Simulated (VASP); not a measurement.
# TiTeSe (P3m1) in VASP: a series of runs

The runs below take TiTeSe through single point, with PBEsol.

All numbers are computed with VASP 6.6.1; they aren't measurements. Logs are shortened: lines on timing, memory, paths and dates and some standing lists are left out, and cuts for length are marked.

### Step 1. The cell of the first run

It takes space group P3m1 (No. 156, trigonal). The conventional cell has a = 3.781 Å, b = 3.781 Å, c = 6.807 Å, α = 90.00°, β = 90.00°, γ = 120.00°. Ti (site symmetry 3m) has 3 Se at 2.61 Å and 3 Te at 2.87 Å within 3.4 Å. Te (site symmetry 3m) has 3 Ti at 2.87 Å and 6 Te at 3.78 Å and 6 Se at 3.94 to 4.15 Å within 4.2 Å. Within 3.4 Å of Se (site symmetry 3m) lie 3 Ti at 2.61 Å.

### Step 2. Single point, PBEsol

File INCAR:

```
ALGO     = Normal         # electronic algorithm
EDIFF    = 1E-6           # SCF threshold, eV
ENCUT    = 500            # plane-wave cutoff, eV
GGA      = PS             # functional
GGA_COMPAT= False        
ISIF     = 2              # what is computed and relaxed
ISMEAR   = -1             # smearing method
LASPH    = True           # aspherical terms in the spheres
LCHARG   = False          # write CHGCAR
LREAL    = False          # projectors in reciprocal space
LWAVE    = False          # write WAVECAR
NBANDS   = 19             # bands
NELM     = 120            # most SCF steps
PREC     = Accurate       # precision mode
SIGMA    = 0.05           # smearing width, eV
```

File KPOINTS:

```
k-points
0
Gamma
  6 6 4
```

File POSCAR:

```
TiTeSe
1.0
    3.7808881443      0.0000000000      0.0000000000
   -1.8904440721      3.2743447055      0.0000000000
    0.0000000000      0.0000000000      6.8071587733
Ti Te Se
1 1 1
Direct
    0.0000000000      0.0000000000      0.9787150000
    0.6666666667      0.3333333333      0.2516680000
    0.3333333333      0.6666666667      0.7696180000
```

Potentials or basis: VASP PAW PBE potentials, release 64 (Ti_sv, Te, Se).

Started as:

```console
$ cat potpaw_PBE.64/Ti_sv/POTCAR potpaw_PBE.64/Te/POTCAR potpaw_PBE.64/Se/POTCAR > POTCAR
$ mpirun -np 1 vasp_std > vasp.out
```

OUTCAR:

```text
EDIFF = 1E-6
   ENCUT = 500
   GGA = PS
   ISIF = 2
   ISMEAR = -1
   LASPH = True
   LREAL = False
   NELM = 120
   PREC = Accurate

 ion  position               nearest neighbor table
   1  0.000  0.000  0.979-   3 2.61   3 2.61   3 2.61   2 2.87   2 2.87   2 2.87
   2  0.667  0.333  0.252-   1 2.87   1 2.87   1 2.87
   3  0.333  0.667  0.770-   1 2.61   1 2.61   1 2.61

  LATTYP: Found a hexagonal cell.
 ALAT       =     3.7808881443
 C/A-ratio  =     1.8004126315

  Lattice vectors:

 A1 = (   3.7808881443,   0.0000000000,   0.0000000000)
 A2 = (  -1.8904440721,   3.2743447055,   0.0000000000)
 A3 = (   0.0000000000,   0.0000000000,   6.8071587733)

Analysis of symmetry for initial positions (statically):
=====================================================================
 Subroutine PRICEL returns:
 Original cell was already a primitive cell.

 Routine SETGRP: Setting up the symmetry group for a
 hexagonal supercell.

 Subroutine GETGRP returns: Found  6 space group operations
 (whereof  6 operations were pure point group operations)
 out of a pool of 24 trial point group operations.

The static configuration has the point symmetry C_3v.

Analysis of symmetry for dynamics (positions and initial velocities):
=====================================================================
 Subroutine PRICEL returns:
 Original cell was already a primitive cell.

 Routine SETGRP: Setting up the symmetry group for a
 hexagonal supercell.

 Subroutine GETGRP returns: Found  6 space group operations
 (whereof  6 operations were pure point group operations)
 out of a pool of 24 trial point group operations.

The dynamic configuration has the point symmetry C_3v.

 Subroutine INISYM returns: Found  6 space group operations
 (whereof  6 operations are pure point group operations),
 and found     1 'primitive' translations

----------------------------------------------------------------------------------------

                                     Primitive cell

  volume of cell :      84.2722

  direct lattice vectors                    reciprocal lattice vectors
     3.780888144  0.000000000  0.000000000     0.264488121  0.152702310  0.000000000
    -1.890444072  3.274344705  0.000000000     0.000000000  0.305404620  0.000000000
     0.000000000  0.000000000  6.807158773     0.000000000  0.000000000  0.146904169

  length of vectors
     3.780888144  3.780887732  6.807158773     0.305404587  0.305404620  0.146904169

  position of ions in fractional coordinates (direct lattice)
     0.000000000  0.000000000  0.978715000
     0.666666667  0.333333333  0.251668000
     0.333333333  0.666666667  0.769618000

  ion indices of the primitive-cell ions
   primitive index   ion index
                 1           1
                 2           2
                 3           3

----------------------------------------------------------------------------------------

 KPOINTS: k-points

Automatic generation of k-mesh.
 Grid dimensions read from file:
 generate k-points for:    6    6    4

 Generating k-lattice:

  Cartesian coordinates                     Fractional coordinates (reciprocal lattice)
     0.044081353  0.025450385  0.000000000     0.166666667 -0.000000000  0.000000000
     0.000000000  0.050900770  0.000000000     0.000000000  0.166666667  0.000000000
     0.000000000  0.000000000  0.036726042     0.000000000  0.000000000  0.250000000

  Length of vectors
     0.050900764  0.050900770  0.036726042

  Shift w.r.t. Gamma in fractional coordinates (k-lattice)
     0.000000000  0.000000000  0.000000000

 Subroutine IBZKPT returns following result:
 ===========================================

 Found     24 irreducible k-points:

 Following reciprocal coordinates:
            Coordinates               Weight
  0.000000  0.000000  0.000000      1.000000
  0.166667  0.000000  0.000000      6.000000
  0.333333  0.000000  0.000000      6.000000
  0.500000 -0.000000  0.000000      3.000000
  0.166667  0.166667  0.000000      6.000000
  0.333333  0.166667  0.000000     12.000000
[... 16 lines left out ...]
  0.333333  0.166667  0.500000     12.000000
  0.333333  0.333333  0.500000      2.000000
   k-points           NKPTS =     24   k-points in BZ     NKDIM =     24   number of bands    NBANDS=     19
   number of dos      NEDOS =    301   number of ions     NIONS =      3
   total plane-waves  NPLWV =  39200
   dimension x,y,z NGX =    28 NGY =   28 NGZ =   50
   dimension x,y,z NGXF=    56 NGYF=   56 NGZF=  100
   ions per type =               1   1   1
   NGX,Y,Z   is equivalent  to a cutoff of  12.31, 12.31, 12.21 a.u.
   NGXF,Y,Z  is equivalent  to a cutoff of  24.62, 24.62, 24.42 a.u.
 SYSTEM =  unknown system
   PREC   = accura    normal or accurate (medium, high low for compatibility)
   ISTART =      0    job   : 0-new  1-cont  2-samecut
   ICHARG =      2    charge: 1-file 2-atom 10-const
   ISPIN  =      1    spin polarized calculation?
   LNONCOLLINEAR =      F non collinear calculations
   LSORBIT =      F    spin-orbit coupling
   LASPH  =      T    aspherical Exc in radial PAW
   ENCUT  =  500.0 eV  36.75 Ry    6.06 a.u.   6.89  6.89 12.41*2*pi/ulx,y,z
   NELM   =    120;   NELMIN=  2; NELMDL= -5     # of ELM steps
   EDIFF  = 0.1E-05   stopping-criterion for ELM
   LREAL  =      F    real-space projection
   EDIFFG = 0.1E-04   stopping-criterion for IOM
   NSW    =      0    number of steps for IOM
   IBRION =     -1    ionic relax: 0-MD 1-quasi-New 2-CG
   NFREE  =      0    steps in history (QN), initial steepest desc. (CG)
   ISIF   =      2    stress and relaxation
   ISYM   =      2    0-nonsym 1-usesym 2-fastsym
   POTIM  = 0.5000    time-step for ionic-motion
   TEBEG  =    0.0;   TEEND  =   0.0 temperature during run
   PSTRESS=    0.0 pullay stress
   NELECT =      24.0000    total number of electrons
   NUPDOWN=      -1.0000    fix difference up-down
   EMIN   =  10.00;   EMAX   =-10.00  energy-range for DOS
   EFERMI =   0.00;   METHOD = LEGACY
   ISMEAR =    -1;   SIGMA  =   0.05  broadening in eV -4-tet -1-fermi 0-gaus
   EFERMI_NEDOS =   21; number of points for ismear=-14 and -15
   IALGO  =     38    algorithm
   IMIX   =      4    mixing-type and parameters
     AMIX     =   0.40;   BMIX     =  1.00
     AMIX_MAG =   1.60;   BMIX_MAG =  1.00
  volume/ion in A,a.u.               =      28.09       189.57
  Fermi-wavevector in a.u.,A,eV,Ry     =   1.077086  2.035398 15.784324  1.160115
  Thomas-Fermi vector in A             =   2.212989
   LORBIT       =      0    0 simple, 1 ext, 2 COOP (PROOUT), +10 PAW based schemes
   GGA     = PS    functional components
   LHFCALC =     F    Hartree Fock is set to
   AEXX    =    0.0000 exact exchange contribution
   IVDW    =     0    specifies the selected vdW correction
   LEPSILON=     F    determine dielectric tensor
   LRPA    =     F    only Hartree local field effects (RPA)
 non-spin polarized calculation
  energy-cutoff  :      500.00
  volume of cell :       84.27
 maximum number of plane-waves:      2170
   NGX = 13   NGY = 13   NGZ = 25

 number of electron      23.9999999 magnetization

 Free energy of the ion-electron system (eV)
  ---------------------------------------------------
  ext. energy  EPLUGINS =         0.00000000
  ---------------------------------------------------
  free energy    TOTEN  =       -18.28074565 eV

  energy without entropy =      -18.26955488  energy(sigma->0) =      -18.27515027

 E-fermi :   4.3313     XC(G=0):  -9.3156

 val. band max:        4.2847504151   @ k =   0.5000  -0.0000   0.5000
 cond. band min:       4.3553673245   @ k =   0.5000  -0.0000   0.2500
 fundamental gap:      0.0706169094
 Fermi energy:         4.3312519672

 k-point     1 :       0.0000    0.0000    0.0000
  band No.  band energies     occupation
      1     -53.2479      2.00000
      2     -29.5744      2.00000
      3     -29.5744      2.00000
      4     -29.5362      2.00000
      5      -8.8008      2.00000
      6      -6.9300      2.00000
[... 11 lines left out ...]
     18       8.4927      0.00000
     19       9.9916      0.00000

 k-point     2 :       0.1667    0.0000    0.0000
  band No.  band energies     occupation
      1     -53.2472      2.00000
      2     -29.5846      2.00000
      3     -29.5768      2.00000
      4     -29.5342      2.00000
      5      -8.6259      2.00000
      6      -6.7370      2.00000
[... 11 lines left out ...]
     18       9.6544      0.00000
     19      10.8956      0.00000

 k-point     3 :       0.3333    0.0000    0.0000
  band No.  band energies     occupation
      1     -53.2458      2.00000
      2     -29.6048      2.00000
      3     -29.5815      2.00000
      4     -29.5300      2.00000
      5      -8.2540      2.00000
      6      -6.2483      2.00000
[... 11 lines left out ...]
     18       9.7938      0.00000
     19      10.2217      0.00000

 k-point     4 :       0.5000   -0.0000    0.0000
  band No.  band energies     occupation
      1     -53.2451      2.00000
      2     -29.6149      2.00000
      3     -29.5838      2.00000
      4     -29.5280      2.00000
      5      -8.0565      2.00000
      6      -5.9164      2.00000
[... 11 lines left out ...]
     18       9.4993      0.00000
     19       9.7830      0.00000

 k-point     5 :       0.1667    0.1667    0.0000
  band No.  band energies     occupation
      1     -53.2461      2.00000
      2     -29.5978      2.00000
      3     -29.5822      2.00000
      4     -29.5310      2.00000
      5      -8.3513      2.00000
      6      -6.3884      2.00000
[... 11 lines left out ...]
     18      10.6414      0.00000
     19      11.0458      0.00000

 k-point     6 :       0.3333    0.1667    0.0000
  band No.  band energies     occupation
      1     -53.2451      2.00000
      2     -29.6097      2.00000
      3     -29.5890      2.00000
      4     -29.5279      2.00000
      5      -8.0635      2.00000
      6      -5.9230      2.00000
[... 11 lines left out ...]
     18       9.5999      0.00000
     19      11.1206      0.00000

 k-point     7 :       0.3333    0.3333    0.0000
  band No.  band energies     occupation
      1     -53.2447      2.00000
      2     -29.6040      2.00000
      3     -29.6009      2.00000
      4     -29.5269      2.00000
      5      -7.9711      2.00000
      6      -5.7315      2.00000
[... 11 lines left out ...]
     18       9.0073      0.00000
     19      11.9879      0.00000

 k-point     8 :       0.0000    0.0000    0.2500
  band No.  band energies     occupation
      1     -53.2479      2.00000
      2     -29.5744      2.00000
      3     -29.5744      2.00000
      4     -29.5362      2.00000
      5      -8.7712      2.00000
      6      -7.0004      2.00000
[... 256 lines left out ...]
 k-point    20 :       0.3333    0.0000    0.5000
  band No.  band energies     occupation
      1     -53.2458      2.00000
      2     -29.6048      2.00000
      3     -29.5815      2.00000
      4     -29.5300      2.00000
      5      -8.2369      2.00000
      6      -6.2849      2.00000
[... 11 lines left out ...]
     18       9.4237      0.00000
     19       9.9159      0.00000

 k-point    21 :       0.5000   -0.0000    0.5000
  band No.  band energies     occupation
      1     -53.2451      2.00000
      2     -29.6149      2.00000
      3     -29.5838      2.00000
      4     -29.5279      2.00000
      5      -8.0546      2.00000
      6      -5.9094      2.00000
[... 11 lines left out ...]
     18       8.5886      0.00000
     19       9.2189      0.00000

 k-point    22 :       0.1667    0.1667    0.5000
  band No.  band energies     occupation
      1     -53.2461      2.00000
      2     -29.5979      2.00000
      3     -29.5822      2.00000
      4     -29.5310      2.00000
      5      -8.3259      2.00000
      6      -6.4466      2.00000
[... 11 lines left out ...]
     18      10.7991      0.00000
     19      11.0744      0.00000

 k-point    23 :       0.3333    0.1667    0.5000
  band No.  band energies     occupation
      1     -53.2451      2.00000
      2     -29.6097      2.00000
      3     -29.5890      2.00000
      4     -29.5279      2.00000
      5      -8.0587      2.00000
      6      -5.9268      2.00000
[... 11 lines left out ...]
     18       9.4782      0.00000
     19      10.2346      0.00000

 k-point    24 :       0.3333    0.3333    0.5000
  band No.  band energies     occupation
      1     -53.2447      2.00000
      2     -29.6040      2.00000
      3     -29.6009      2.00000
      4     -29.5269      2.00000
      5      -7.9698      2.00000
      6      -5.7282      2.00000
[... 11 lines left out ...]
     18      10.1536      0.00000
     19      10.3346      0.00000

------------------------ aborting loop because EDIFF is reached ----------------------------------------

  FORCE on cell =-STRESS in cart. coord.  units (eV):
  Direction    XX          YY          ZZ          XY          YZ          ZX
  --------------------------------------------------------------------------------------
  -------------------------------------------------------------------------------------
  Total       -3.7686127     -3.7686116     -2.8180718     -0.0000000     -0.0000000     -0.0000000
  in kB      -71.6486459    -71.6486251    -53.5770170     -0.0000000     -0.0000000     -0.0000000
  external PRESSURE =     -65.6247627 kB  Pullay stress =       0.0000000 kB

 VOLUME and BASIS-vectors are now :
 -----------------------------------------------------------------------------
  energy-cutoff  :      500.00
  volume of cell :       84.27
      direct lattice vectors                 reciprocal lattice vectors
     3.780888144  0.000000000  0.000000000     0.264488121  0.152702310  0.000000000
    -1.890444072  3.274344705  0.000000000     0.000000000  0.305404620  0.000000000
     0.000000000  0.000000000  6.807158773     0.000000000  0.000000000  0.146904169

 POSITION                                       TOTAL-FORCE (eV/Angst)
 -----------------------------------------------------------------------------------
      0.00000      0.00000      6.66227         0.000000      0.000000     -0.093079
      1.89044      1.09145      1.71314        -0.000000      0.000000     -0.633334
     -0.00000      2.18290      5.23891        -0.000000      0.000000      0.726413
 -----------------------------------------------------------------------------------
    total drift:                                0.000000      0.000000      0.000439

  FREE ENERGIE OF THE ION-ELECTRON SYSTEM (eV)
  ---------------------------------------------------
  free  energy   TOTEN  =       -18.2807456492 eV

  energy  without entropy=      -18.2695548849  energy(sigma->0) =      -18.27515027
```

Run time: 61 s. Hardware: 1 thread of Intel Xeon (Emerald Rapids), shared host; peak memory 0.21 GiB.

What came out:

```yaml
Free_energy: -18.2807 eV
Pressure: -6.6 GPa
Largest_force: 0.726 eV/Å
Band_gap_on_the_k_mesh: zero (bands 12 and 13 overlap by 0.34 eV)
```

Forces on the atoms (eV/Å):
```
Ti   0.000  0.000 -0.093
Te   0.000  0.000 -0.633
Se   0.000  0.000  0.726
```

Caveat: the cell stands under tension; the PAW data sets were made with another functional, which shifts forces and pressure a little; spin-orbit coupling is left out, which moves the levels of the heavy elements; this functional lacks dispersion, which binds layers or chains, so the pressure and a relaxed spacing across them are unreliable.

### Step 3. Single point, PBEsol

This run uses another cell than the first one, of 23.93 Å³/atom.

File INCAR:

```
SYSTEM = TiTeSe
PREC = Accurate
ENCUT = 500
EDIFF = 1E-6
ISMEAR = -1
SIGMA = 0.05
LREAL = .FALSE.
LASPH = .TRUE.
NELM = 120
ALGO = Normal
ISIF = 2
LWAVE = .FALSE.
LCHARG = .FALSE.
GGA = PS
NBANDS = 19
GGA_COMPAT = .FALSE.
```

File KPOINTS:

```
Automatic mesh
0
G
  6 6 4
  0 0 0
```

File POSCAR:

```
TiTeSe
1.0
    3.5841143160      0.0000000000      0.0000000000
   -1.7920571580      3.1039335962      0.0000000000
    0.0000000000      0.0000000000      6.4528846873
Ti Te Se
1 1 1
Direct
    0.0000000000      0.0000000000      0.9787150000
    0.6666666667      0.3333333333      0.2516680000
    0.3333333333      0.6666666667      0.7696180000
```

Potentials or basis: VASP PAW PBE potentials, release 64 (Ti_sv, Te, Se).

Started as:

```console
$ cat potpaw_PBE.64/Ti_sv/POTCAR potpaw_PBE.64/Te/POTCAR potpaw_PBE.64/Se/POTCAR > POTCAR
$ mpirun -np 1 vasp_std > vasp.out
```

Wall time 25 s (1 thread of Intel Xeon 8481C, shared host); peak memory 0.2 GiB.

The run converged. Its results:

```yaml
Free_energy: -18.4508 eV
Pressure: 3.6 GPa
Largest_force: 0.870 eV/Å
Band_gap_on_the_k_mesh: zero (bands 12 and 13 overlap by 0.50 eV)
```

Forces on the atoms (eV/Å):
```
Ti   0.000  0.000 -0.086
Te   0.000  0.000  0.870
Se   0.000  0.000 -0.784
```

Stress tensor (GPa, compression positive):
```
2.99 0.00 0.00
0.00 2.99 0.00
0.00 0.00 4.72
```

Levels at points of the mesh, in eV from the Fermi level:
```tsv
k point	band 9	band 10	band 11	band 12	band 13	band 14	band 15	band 16
(0.00, 0.00, 0.00)	-2.50	-0.45	0.38	0.38	0.92	1.14	1.14	3.78
(0.50, 0.00, 0.00)	-3.00	-2.54	-2.37	-0.95	0.12	1.31	1.64	2.99
(0.00, 0.00, 0.50)	-2.48	-2.48	0.37	0.37	1.01	1.01	1.29	4.01
(0.50, 0.00, 0.50)	-2.75	-2.61	-1.46	-0.76	-0.12	1.31	1.61	3.32
```

Caveat: the cell stands under pressure; the PAW data sets were made with another functional, which shifts forces and pressure a little; spin-orbit coupling is left out, which moves the levels of the heavy elements; this functional lacks dispersion, which binds layers or chains, so the pressure and a relaxed spacing across them are unreliable.

The gap in the log of VASP goes by the Fermi energy; the results here count the filled bands.